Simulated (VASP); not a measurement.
**TlCl: band edges, masses and strain**

Aim: the gap of TlCl, the masses at its band edges and their response to strain. The start is a computed cell from the Materials Project.

Program: VASP 6.6.1. Level of theory: LDA; plane waves and PAW (Tl_d, Cl), in the first sound run; inputs show where later runs differ. Results are calculated unless marked as measured.

**1. The starting structure**

It takes space group Fm-3m (No. 225, cubic). The conventional cell has a = 6.439 Å, b = 6.439 Å, c = 6.439 Å, α = 90.00°, β = 90.00°, γ = 90.00°. Nearest to Tl lie 6 Cl at 3.22 Å. Nearest to Cl lie 6 Tl at 3.22 Å. Farther neighbours and most contacts between anions are not listed.

Structure file:

```cif
data_structure
_symmetry_space_group_name_H-M 'P 1'
_symmetry_Int_Tables_number 1
_cell_length_a 4.5531
_cell_length_b 4.5531
_cell_length_c 4.5531
_cell_angle_alpha 60.000
_cell_angle_beta 60.000
_cell_angle_gamma 60.000
_cell_volume 66.74
loop_
_atom_site_label
_atom_site_type_symbol
_atom_site_fract_x
_atom_site_fract_y
_atom_site_fract_z
_atom_site_occupancy
Tl1 Tl 0.00000 0.00000 0.00000 1
Cl2 Cl 0.50000 0.50000 0.50000 1
```

**2. Relaxation of the atoms**

The cell is kept as given; the atoms are relaxed first, so that no residual force shifts the band edges.

Contents of INCAR:

```
SYSTEM = TlCl
PREC = Accurate
ENCUT = 400
EDIFF = 1E-06
NELM = 100
ISMEAR = 0
SIGMA = 0.02
LREAL = .FALSE.
ALGO = Normal
GGA = CA
NBANDS = 16
LORBIT = 11
LWAVE = .FALSE.
LCHARG = .FALSE.
KPAR = 4
IBRION = 2
NSW = 40
ISIF = 2
EDIFFG = -0.005
```

Contents of POSCAR:

```
TlCl
1.0
    0.0000000000      3.2195510000      3.2195510000
    3.2195510000      0.0000000000      3.2195510000
    3.2195510000      3.2195510000      0.0000000000
Tl Cl
1 1
Direct
    0.0000000000      0.0000000000      0.0000000000
    0.5000000000      0.5000000000      0.5000000000
```

Contents of KPOINTS:

```
Automatic mesh
0
Gamma
8 8 8
0 0 0
```

The projector-augmented-wave data sets are Tl_d and Cl (LDA family, release 64).

Command:

```
$ mpirun -np 4 vasp_std
```

The program printed:

```text
[banner, memory and clock lines left out]
running    4 mpi-ranks, on    1 nodes
 distrk:  each k-point on    1 cores,    4 groups
 distr:  one band on    1 cores,    1 groups

 POSCAR found type information on POSCAR TlCl
 POSCAR found :  2 types and       2 ions
 LDA part: xc-table for (Slater(with rela. corr.)+CA(PZ))
 , standard interpolation
 POSCAR, INCAR and KPOINTS ok, starting setup
 FFT: planning ... GRIDC
 FFT: planning ... GRID_SOFT
 FFT: planning ... GRID
 WAVECAR not read
 entering main loop
       N       E                     dE             d eps       ncg     rms          rms(c)
DAV:   1     0.827437686551E+02    0.82744E+02   -0.86165E+03   976   0.869E+02
DAV:   2    -0.389652246519E+01   -0.86640E+02   -0.84662E+02  1128   0.203E+02
DAV:   3    -0.721881256035E+01   -0.33223E+01   -0.33179E+01  1152   0.366E+01
DAV:   4    -0.724216619744E+01   -0.23354E-01   -0.23352E-01  1280   0.356E+00
DAV:   5    -0.724255662234E+01   -0.39042E-03   -0.39042E-03  1192   0.416E-01    0.326E+00
DAV:   6    -0.691739496101E+01    0.32516E+00   -0.75744E-01  1136   0.420E+00    0.206E+00
DAV:   7    -0.689781933108E+01    0.19576E-01   -0.10683E-01  1144   0.143E+00    0.116E+00
DAV:   8    -0.689466932355E+01    0.31500E-02   -0.16428E-02  1160   0.841E-01    0.227E-01
DAV:   9    -0.689417972476E+01    0.48960E-03   -0.28898E-03  1176   0.258E-01    0.840E-02
DAV:  10    -0.689428309665E+01   -0.10337E-03   -0.32782E-04  1168   0.936E-02    0.225E-02
DAV:  11    -0.689426553449E+01    0.17562E-04   -0.12522E-04  1144   0.509E-02    0.102E-02
DAV:  12    -0.689426593016E+01   -0.39567E-06   -0.82816E-06  1176   0.163E-02
   1 F= -.68942659E+01 E0= -.68942659E+01  d E =-.689427E+01
 curvature:   0.00 expect dE= 0.000E+00 dE for cont linesearch  0.000E+00
 trial: gam= 0.00000 g(F)=  0.378E-59 g(S)=  0.000E+00 ort = 0.000E+00 (trialstep = 0.100E+01)
 search vector abs. value=  0.100E-09
 reached required accuracy - stopping structural energy minimisation
```

Wall time 5.8 s (4 MPI ranks of Intel Xeon 6975P-C (Granite Rapids), shared host); peak memory 0.59 GiB; 19 s of CPU time.

Lines that name or quote the potential files are left out of all logs, and their timing lines are given in words.

From OUTCAR (step 2):

```text
ion  position               nearest neighbor table
   1  0.000  0.000  0.000-   2 3.22   2 3.22   2 3.22   2 3.22   2 3.22   2 3.22
   2  0.500  0.500  0.500-   1 3.22   1 3.22   1 3.22   1 3.22   1 3.22   1 3.22

  LATTYP: Found a face centered cubic cell.
 ALAT       =     6.4391020000

 Subroutine GETGRP returns: Found 48 space group operations
 (whereof 48 operations were pure point group operations)

The static configuration has the point symmetry O_h .

 Found     29 irreducible k-points:

   k-points           NKPTS =     29   k-points in BZ     NKDIM =     29   number of bands    NBANDS=     16

   dimension x,y,z NGX =    30 NGY =   30 NGZ =   30
   dimension x,y,z NGXF=    60 NGYF=   60 NGZF=   60

   ENCUT  =  400.0 eV  29.40 Ry    5.42 a.u.   7.43  7.43  7.43*2*pi/ulx,y,z

   NELECT =      20.0000    total number of electrons

 k-points in reciprocal lattice and weights: Automatic mesh
   0.00000000  0.00000000  0.00000000       0.002
   0.12500000  0.00000000  0.00000000       0.016
   0.25000000  0.00000000  0.00000000       0.016
   0.37500000  0.00000000  0.00000000       0.016
   0.50000000  0.00000000  0.00000000       0.008
   0.12500000  0.12500000  0.00000000       0.012
   0.25000000  0.12500000  0.00000000       0.047
   0.37500000  0.12500000  0.00000000       0.047
   0.50000000  0.12500000  0.00000000       0.047
[...]
-0.37500000  0.50000000  0.12500000       0.023
  -0.25000000  0.50000000  0.25000000       0.012

 average (electrostatic) potential at core
       1 -86.6613       2 -96.7954

 E-fermi :   1.4435

 k-point     1 :       0.0000    0.0000    0.0000
  band No.  band energies     occupation
    ...
      6      -8.4118      2.00000
      7      -2.8004      2.00000
      8      -0.4932      2.00000
      9      -0.4932      2.00000
     10      -0.4932      2.00000
     11       8.0752      0.00000
     12       8.0752      0.00000
     13       8.0752      0.00000
     14      10.0626      0.00000
     15      10.0626      0.00000
    ...

 k-point     2 :       0.1250    0.0000    0.0000
  band No.  band energies     occupation
    ...
      6      -8.4137      2.00000
      7      -2.9978      2.00000
      8      -0.4700      2.00000
      9      -0.4700      2.00000
     10      -0.2207      2.00000
     11       6.8871      0.00000
     12       7.5797      0.00000
     13       7.5797      0.00000
     14       9.8199      0.00000
     15      10.3736      0.00000
    ...

 k-point     3 :       0.2500    0.0000    0.0000
  band No.  band energies     occupation
    ...
      6      -8.4023      2.00000
      7      -3.3707      2.00000
      8      -0.4114      2.00000
      9      -0.4114      2.00000
     10       0.3732      2.00000
     11       5.2699      0.00000
     12       6.7528      0.00000
     13       6.7528      0.00000
     14       9.7093      0.00000
     15      11.0808      0.00000
    ...

  Total       -1.0720300     -1.0720300     -1.0720300      0.0000000      0.0000000      0.0000000
  in kB      -25.7336619    -25.7336619    -25.7336619      0.0000000      0.0000000      0.0000000
  external PRESSURE =     -25.7336619 kB  Pullay stress =       0.0000000 kB

  energy-cutoff  :      400.00
  volume of cell :       66.74
      direct lattice vectors                 reciprocal lattice vectors
     0.000000000  3.219551000  3.219551000    -0.155301158  0.155301158  0.155301158
     3.219551000  0.000000000  3.219551000     0.155301158 -0.155301158  0.155301158
     3.219551000  3.219551000  0.000000000     0.155301158  0.155301158 -0.155301158

 POSITION                                       TOTAL-FORCE (eV/Angst)
 -----------------------------------------------------------------------------------
      0.00000      0.00000      0.00000         0.000000     -0.000000      0.000000
      3.21955      3.21955      3.21955        -0.000000      0.000000     -0.000000
 -----------------------------------------------------------------------------------
    total drift:                                0.000000      0.000000      0.000000

  FREE ENERGIE OF THE ION-ELECTRON SYSTEM (eV)
  ---------------------------------------------------
  free  energy   TOTEN  =        -6.8942659302 eV

  energy  without entropy=       -6.8942659302  energy(sigma->0) =       -6.89426593

 reached required accuracy - stopping structural energy minimisation

 total charge
# of ion       s       p       d       tot
------------------------------------------
    1        1.309   0.126   9.660  11.095
    2        1.599   3.459   0.000   5.058
--------------------------------------------------
tot          2.908   3.586   9.660  16.154

[... 3 further parts left out ...]
```

The gap is read on the k-mesh alone, so it is an upper bound where the band edges lie off the mesh. The run keeps the 48 symmetry operations of its start, so it cannot find a distortion of lower symmetry.

The forces vanish from the start, and no atom moves.

This step gave:

```
electronic steps               : 12
electrons                      : 20
bands                          : 16
irreducible k points           : 29
symmetry operations            : 48
free energy (TOTEN)            : -6.894 eV
Fermi energy                   : 1.444 eV
pressure                       : -2.573 GPa
metallic                       : no
valence top at k               : 0.5, 0, 0
conduction bottom at k         : 0.5, 0, 0
least direct gap at k          : 0.5, 0, 0
gap on the k-mesh              : 2.143 eV
least direct gap on the k-mesh : 2.143 eV
```

**3. Bands on a dense mesh**

A dense even mesh and a path are solved together, since either alone can miss a band edge.

INCAR: that of step 2 with these lines changed.

```diff
@@ -10,3 +10,3 @@
 GGA = CA
-NBANDS = 16
+NBANDS = 22
 LORBIT = 11
@@ -15,5 +15,2 @@
 KPAR = 4
-IBRION = 2
-NSW = 40
 ISIF = 2
-EDIFFG = -0.005
```

POSCAR is that of step 2.

Contents of KPOINTS:

```
Automatic mesh
0
Gamma
10 10 10
0 0 0
```

Contents of KPOINTS_OPT:

```
Line mode
24
Line-mode
Reciprocal
  0.00000000   0.00000000   0.00000000 GAMMA
  0.50000000   0.00000000   0.50000000 X

  0.50000000   0.00000000   0.50000000 X
  0.50000000   0.25000000   0.75000000 W

  0.50000000   0.25000000   0.75000000 W
  0.37500000   0.37500000   0.75000000 K

  0.37500000   0.37500000   0.75000000 K
  0.00000000   0.00000000   0.00000000 GAMMA

  0.00000000   0.00000000   0.00000000 GAMMA
  0.50000000   0.50000000   0.50000000 L

  0.50000000   0.50000000   0.50000000 L
  0.62500000   0.25000000   0.62500000 U

  0.62500000   0.25000000   0.62500000 U
  0.50000000   0.25000000   0.75000000 W

  0.50000000   0.25000000   0.75000000 W
  0.50000000   0.50000000   0.50000000 L

  0.50000000   0.50000000   0.50000000 L
  0.37500000   0.37500000   0.75000000 K

  0.62500000   0.25000000   0.62500000 U
  0.50000000   0.00000000   0.50000000 X
```

Command:

```
$ mpirun -np 4 vasp_std
```

The program printed:

```text
[... set-up lines as in an earlier step ...]
 entering main loop
       N       E                     dE             d eps       ncg     rms          rms(c)
DAV:   1     0.858916535575E+02    0.85892E+02   -0.81338E+03  2164   0.631E+02
DAV:   2    -0.351578563270E+01   -0.89407E+02   -0.85907E+02  2470   0.173E+02
DAV:   3    -0.721257294489E+01   -0.36968E+01   -0.36803E+01  2556   0.300E+01
DAV:   4    -0.724211679804E+01   -0.29544E-01   -0.29541E-01  2356   0.317E+00
DAV:   5    -0.724257685241E+01   -0.46005E-03   -0.46005E-03  2642   0.387E-01    0.326E+00
DAV:   6    -0.691710756476E+01    0.32547E+00   -0.52362E-01  2312   0.306E+00    0.197E+00
DAV:   7    -0.689830773237E+01    0.18800E-01   -0.97048E-02  2482   0.107E+00    0.122E+00
DAV:   8    -0.689553472600E+01    0.27730E-02   -0.21981E-02  2344   0.716E-01    0.442E-01
DAV:   9    -0.689435419579E+01    0.11805E-02   -0.19012E-03  2386   0.181E-01    0.217E-01
DAV:  10    -0.689429178354E+01    0.62412E-04   -0.58204E-04  2398   0.959E-02    0.138E-02
DAV:  11    -0.689429145096E+01    0.33258E-06   -0.38180E-05  2560   0.240E-02    0.257E-02
DAV:  12    -0.689429135402E+01    0.96948E-07   -0.25551E-06  2300   0.710E-03
   1 F= -.68942914E+01 E0= -.68942914E+01  d E =-.135868E-26
 Start KPOINTS_OPT (optional k-point list driver)
k-point batch [1-47\240]
       N       E                     dE             ncg
DAV:   1    -0.134809390213E+04   -0.21752E+05     2164
DAV:   2    -0.543648386182E+04   -0.40884E+04     2492
DAV:   3    -0.558649999649E+04   -0.15002E+03     2564
DAV:   4    -0.558774052226E+04   -0.12405E+01     2336
DAV:   5    -0.558775991065E+04   -0.19388E-01     2734
DAV:   6    -0.558776030722E+04   -0.39657E-03     2450
DAV:   7    -0.558776031744E+04   -0.10220E-04     2734
DAV:   8    -0.558776031768E+04   -0.23919E-06     1694
[...]
k-point batch [236-240\240]
       N       E                     dE             ncg
DAV:   1     0.224455275238E+05   -0.29050E+04      228
DAV:   2     0.220101870562E+05   -0.43534E+03      274
DAV:   3     0.219943923797E+05   -0.15795E+02      282
DAV:   4     0.219942628943E+05   -0.12949E+00      232
DAV:   5     0.219942608562E+05   -0.20381E-02      292
DAV:   6     0.219942608163E+05   -0.39930E-04      266
DAV:   7     0.219942608154E+05   -0.94320E-06      292
```

Wall time 36 s (4 MPI ranks); peak memory 0.79 GiB; 2.3 min of CPU time.

Parts of OUTCAR (step 3):

```text
The static configuration has the point symmetry O_h .

 Found     47 irreducible k-points:

   k-points           NKPTS =     47   k-points in BZ     NKDIM =     47   number of bands    NBANDS=     22

   NELECT =      20.0000    total number of electrons

 E-fermi :   1.4826

 k-point     1 :       0.0000    0.0000    0.0000
  band No.  band energies     occupation
    ...
      6      -8.4119      2.00000
      7      -2.8004      2.00000
      8      -0.4934      2.00000
      9      -0.4934      2.00000
     10      -0.4934      2.00000
     11       8.0752      0.00000
     12       8.0752      0.00000
     13       8.0752      0.00000
     14      10.0625      0.00000
     15      10.0625      0.00000
    ...

 k-point     2 :       0.1000    0.0000    0.0000
  band No.  band energies     occupation
    ...
      6      -8.4139      2.00000
      7      -2.9332      2.00000
      8      -0.4783      2.00000
      9      -0.4783      2.00000
     10      -0.3124      2.00000
     11       7.2195      0.00000
     12       7.7345      0.00000
     13       7.7345      0.00000
     14       9.8880      0.00000
     15      10.2723      0.00000
    ...

  Total       -1.0709723     -1.0709723     -1.0709723     -0.0000000     -0.0000000      0.0000000
  in kB      -25.7082731    -25.7082731    -25.7082731     -0.0000000     -0.0000000      0.0000000
  external PRESSURE =     -25.7082731 kB  Pullay stress =       0.0000000 kB

 POSITION                                       TOTAL-FORCE (eV/Angst)
 -----------------------------------------------------------------------------------
      0.00000      0.00000      0.00000        -0.000000     -0.000000      0.000000
      3.21955      3.21955      3.21955         0.000000      0.000000     -0.000000
 -----------------------------------------------------------------------------------
    total drift:                                0.000000      0.000000      0.000000

  FREE ENERGIE OF THE ION-ELECTRON SYSTEM (eV)
  ---------------------------------------------------
  free  energy   TOTEN  =        -6.8942913540 eV

  energy  without entropy=       -6.8942913540  energy(sigma->0) =       -6.89429135

[... 7 parts as in an earlier step ...]

[... 6 further parts left out ...]
```

This step gave:

```
bands                             : 22
irreducible k points              : 47
Fermi energy                      : 1.483 eV
pressure                          : -2.571 GPa
least gap on mesh and path        : 2.143 eV
least direct gap on mesh and path : 2.143 eV
```

The electronic bands at the labelled points (eV, zero at the valence-band top; v1 is the highest filled band, c1 the lowest empty one):

| point | v4 | v3 | v2 | v1 | c1 | c2 | c3 | c4 |
| --- | --- | --- | --- | --- | --- | --- | --- | --- |
| Γ | -4.14 | -1.83 | -1.83 | -1.83 | 6.74 | 6.74 | 6.74 | 8.72 |
| 0.52 of the way | -4.50 | -2.08 | -2.08 | -1.13 | 3.78 | 6.01 | 6.01 | 6.90 |
| X | -3.63 | -3.12 | -2.31 | -2.31 | 4.80 | 6.05 | 6.05 | 6.21 |
| 0.48 of the way | -3.99 | -3.01 | -2.42 | -1.63 | 4.79 | 5.15 | 5.24 | 7.54 |
| W | -4.24 | -2.72 | -2.72 | -0.93 | 4.19 | 4.84 | 4.84 | 9.58 |
| 0.52 of the way | -4.28 | -2.85 | -2.37 | -1.12 | 4.17 | 4.78 | 5.13 | 8.48 |
| K | -4.32 | -2.89 | -2.07 | -1.37 | 4.16 | 4.77 | 5.40 | 7.96 |
| 0.48 of the way | -4.76 | -2.17 | -1.64 | -0.61 | 3.34 | 4.98 | 5.24 | 9.45 |
| Γ | -4.14 | -1.83 | -1.83 | -1.83 | 6.74 | 6.74 | 6.74 | 8.72 |
| 0.48 of the way | -4.68 | -1.76 | -1.76 | -1.02 | 4.06 | 5.48 | 5.48 | 8.36 |
| L | -5.11 | -1.66 | -1.66 | 0.00 | 2.14 | 4.58 | 4.58 | 9.07 |
| 0.48 of the way | -4.89 | -2.16 | -1.80 | -0.53 | 2.84 | 4.73 | 4.84 | 9.26 |
| U | -4.32 | -2.89 | -2.07 | -1.37 | 4.16 | 4.77 | 5.40 | 7.96 |
| 0.52 of the way | -4.28 | -2.84 | -2.41 | -1.09 | 4.18 | 4.79 | 5.09 | 8.56 |
| W | -4.24 | -2.72 | -2.72 | -0.93 | 4.19 | 4.84 | 4.84 | 9.58 |
| 0.52 of the way | -4.81 | -2.22 | -1.94 | -0.60 | 3.01 | 4.77 | 4.88 | 9.53 |
| L | -5.11 | -1.66 | -1.66 | 0.00 | 2.14 | 4.58 | 4.58 | 9.07 |
| 0.48 of the way | -4.89 | -2.16 | -1.80 | -0.53 | 2.84 | 4.73 | 4.84 | 9.26 |
| K | -4.32 | -2.89 | -2.07 | -1.37 | 4.16 | 4.77 | 5.40 | 7.96 |
| jump to U | -4.32 | -2.89 | -2.07 | -1.37 | 4.16 | 4.77 | 5.40 | 7.96 |
| 0.48 of the way | -3.91 | -3.05 | -2.24 | -1.96 | 4.79 | 5.13 | 5.83 | 7.02 |
| X | -3.63 | -3.12 | -2.31 | -2.31 | 4.80 | 6.05 | 6.05 | 6.21 |

Of the projections kept (Tl, Cl), the largest for each band there; the rest of the weight can lie on other orbitals:

| point | v4 | v3 | v2 | v1 | c1 | c2 | c3 | c4 |
| --- | --- | --- | --- | --- | --- | --- | --- | --- |
| Γ | Tl 0.88 | Cl 0.98 | Cl 0.98 | Cl 0.98 | Tl 0.91 | Tl 0.91 | Tl 0.91 | Tl 1.00 |
| X | Tl 0.99 | Cl 0.89 | Cl 0.94 | Cl 0.94 | Cl 0.60 | Tl 0.69 | Tl 0.69 | Tl 1.00 |
| W | Tl 0.82 | Cl 0.91 | Cl 0.91 | Cl 0.74 | Tl 0.92 | Cl 0.52 | Cl 0.52 | Tl 0.92 |
| K | Tl 0.79 | Cl 0.90 | Cl 0.95 | Cl 0.66 | Tl 0.64 | Cl 0.56 | Tl 0.78 | Tl 0.92 |
| Γ | Tl 0.88 | Cl 0.98 | Cl 0.98 | Cl 0.98 | Tl 0.91 | Tl 0.91 | Tl 0.91 | Tl 1.00 |
| L | Tl 0.73 | Cl 0.96 | Cl 0.96 | Cl 0.63 | Tl 0.81 | Tl 1.00 | Tl 1.00 | Tl 0.54 |

The electronic bands as a text plot (rows in eV, shown from -5.1 to 8.1 only):

```
    7.9 |  +            +                      +
    7.3 |   +      +                                          +
    6.8 |++  ++   +              +++                           +
    6.2 |  +++++++             +++ ++                           +
    5.7 | +       ++          +++   ++         +              +++
    5.1 |          ++++++++++++       ++    +++ ++++++     +++ +
    4.6 |  +    +++++++++++ +  +     +  ++++++++++  +++++++++++++
    4.0 |   ++++     +++++    +       +       ++++++         +
    3.4 |                 +  +               +      +       +
    2.9 |                  ++          +    +        ++    +
    2.3 |                               ++++           ++++
    1.8 |
    1.2 |
    0.7 |
    0.1 |                                **            ***
   -0.4 |                  ***         **  **        **   **
   -1.0 |  ***       *** **   **     **      ** *****       *
   -1.5 | *   *     *   *  ******* **********  *      *****  **
   -2.1 |***********    ***  ********      ******   ***   *******
   -2.6 |       *  **********                ********       **
   -3.2 |        ****                                         ***
   -3.7 |       ****                                           **
   -4.3 |*******    ******     *******        ******         **
   -4.8 |                 *****       ********      *********
         Γ       X    W  K        Γ      L     U  W     L   K|U X
```

At this level the gap is 2.14 eV. At -2.6 GPa the cell is away from the equilibrium volume of this level: left free, it would shrink.

[end of part 1 of 8]

[Lines on the potential files, build, host, timing and source positions are cut from VASP's logs without a mark.]

[Logs are printed without paths, hosts, clocks, repeated set-up lines and the standing remarks that a program may print on its own settings, such as how far it seeks lower states.]

[Hosts, paths, dates, database ids (printed as entryN), source tags and the programs' standing remarks are cut or masked in the printed files.]

[In band tables of VASP the shares of atoms and orbitals are scaled to a sum of 1 inside the atoms' spheres.]
